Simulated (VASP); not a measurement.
Hf2Zr3: work function with RPBE+U

Hf2Zr3, a slab with vacuum:

```
Zr Hf
1.0
     3.21883    0.00000    0.00000
    -1.60942    2.78759    0.00000
     0.00000    0.00000   25.20018
Zr Hf
3 2
Cartesian
  0.0000 0.0000 7.5000
  0.0000 0.0000 12.6001
  0.0000 0.0000 17.7002
  0.0000 1.8584 10.0500
  0.0000 1.8584 15.1501
```

The cell isn't the ideal one: the (0 0 1) slab of HfZr, cut from the database cell, not relaxed.

* Program: VASP 6.6.1
* Task: work function
* Functional: RPBE
* Potentials or basis: VASP PAW PBE potentials, release 64 (Zr_sv, Hf_pv)
* Cutoff: 520 eV
* k mesh: 7 × 7 × 1
* Occupations: fermi-dirac, width 0.05 eV
* Spin: spin-orbit coupling, no magnetisation
* Hubbard terms: Hf d U = 4.5 eV, Zr d U = 2 eV
* Dipole correction: yes
* Further INCAR settings: ALGO = Normal; EDIFF = 1e-06

* Largest force: 0.701 eV/Å
* Valence electrons inside the program's atomic spheres: Zr 9.71, 9.78; Hf 8.24
* Work function of the upper face: 4.21 eV
* Work function of the lower face: 4.21 eV

Forces on the atoms (eV/Å):
```
Zr   0.000  0.000 -0.127
Zr   0.000  0.000  0.000
Zr   0.000  0.000  0.127
Hf   0.000  0.000 -0.701
Hf   0.000  0.000  0.701
```

It took 8.7 min on 1 thread of Intel(R) Xeon(R) 6975P-C (Granite Rapids), on a shared host, peak memory 0.9 GiB.

Caveat: the PAW data sets were made with another functional, which shifts forces and pressure a little; the U is typed as a test and isn't derived for this compound.
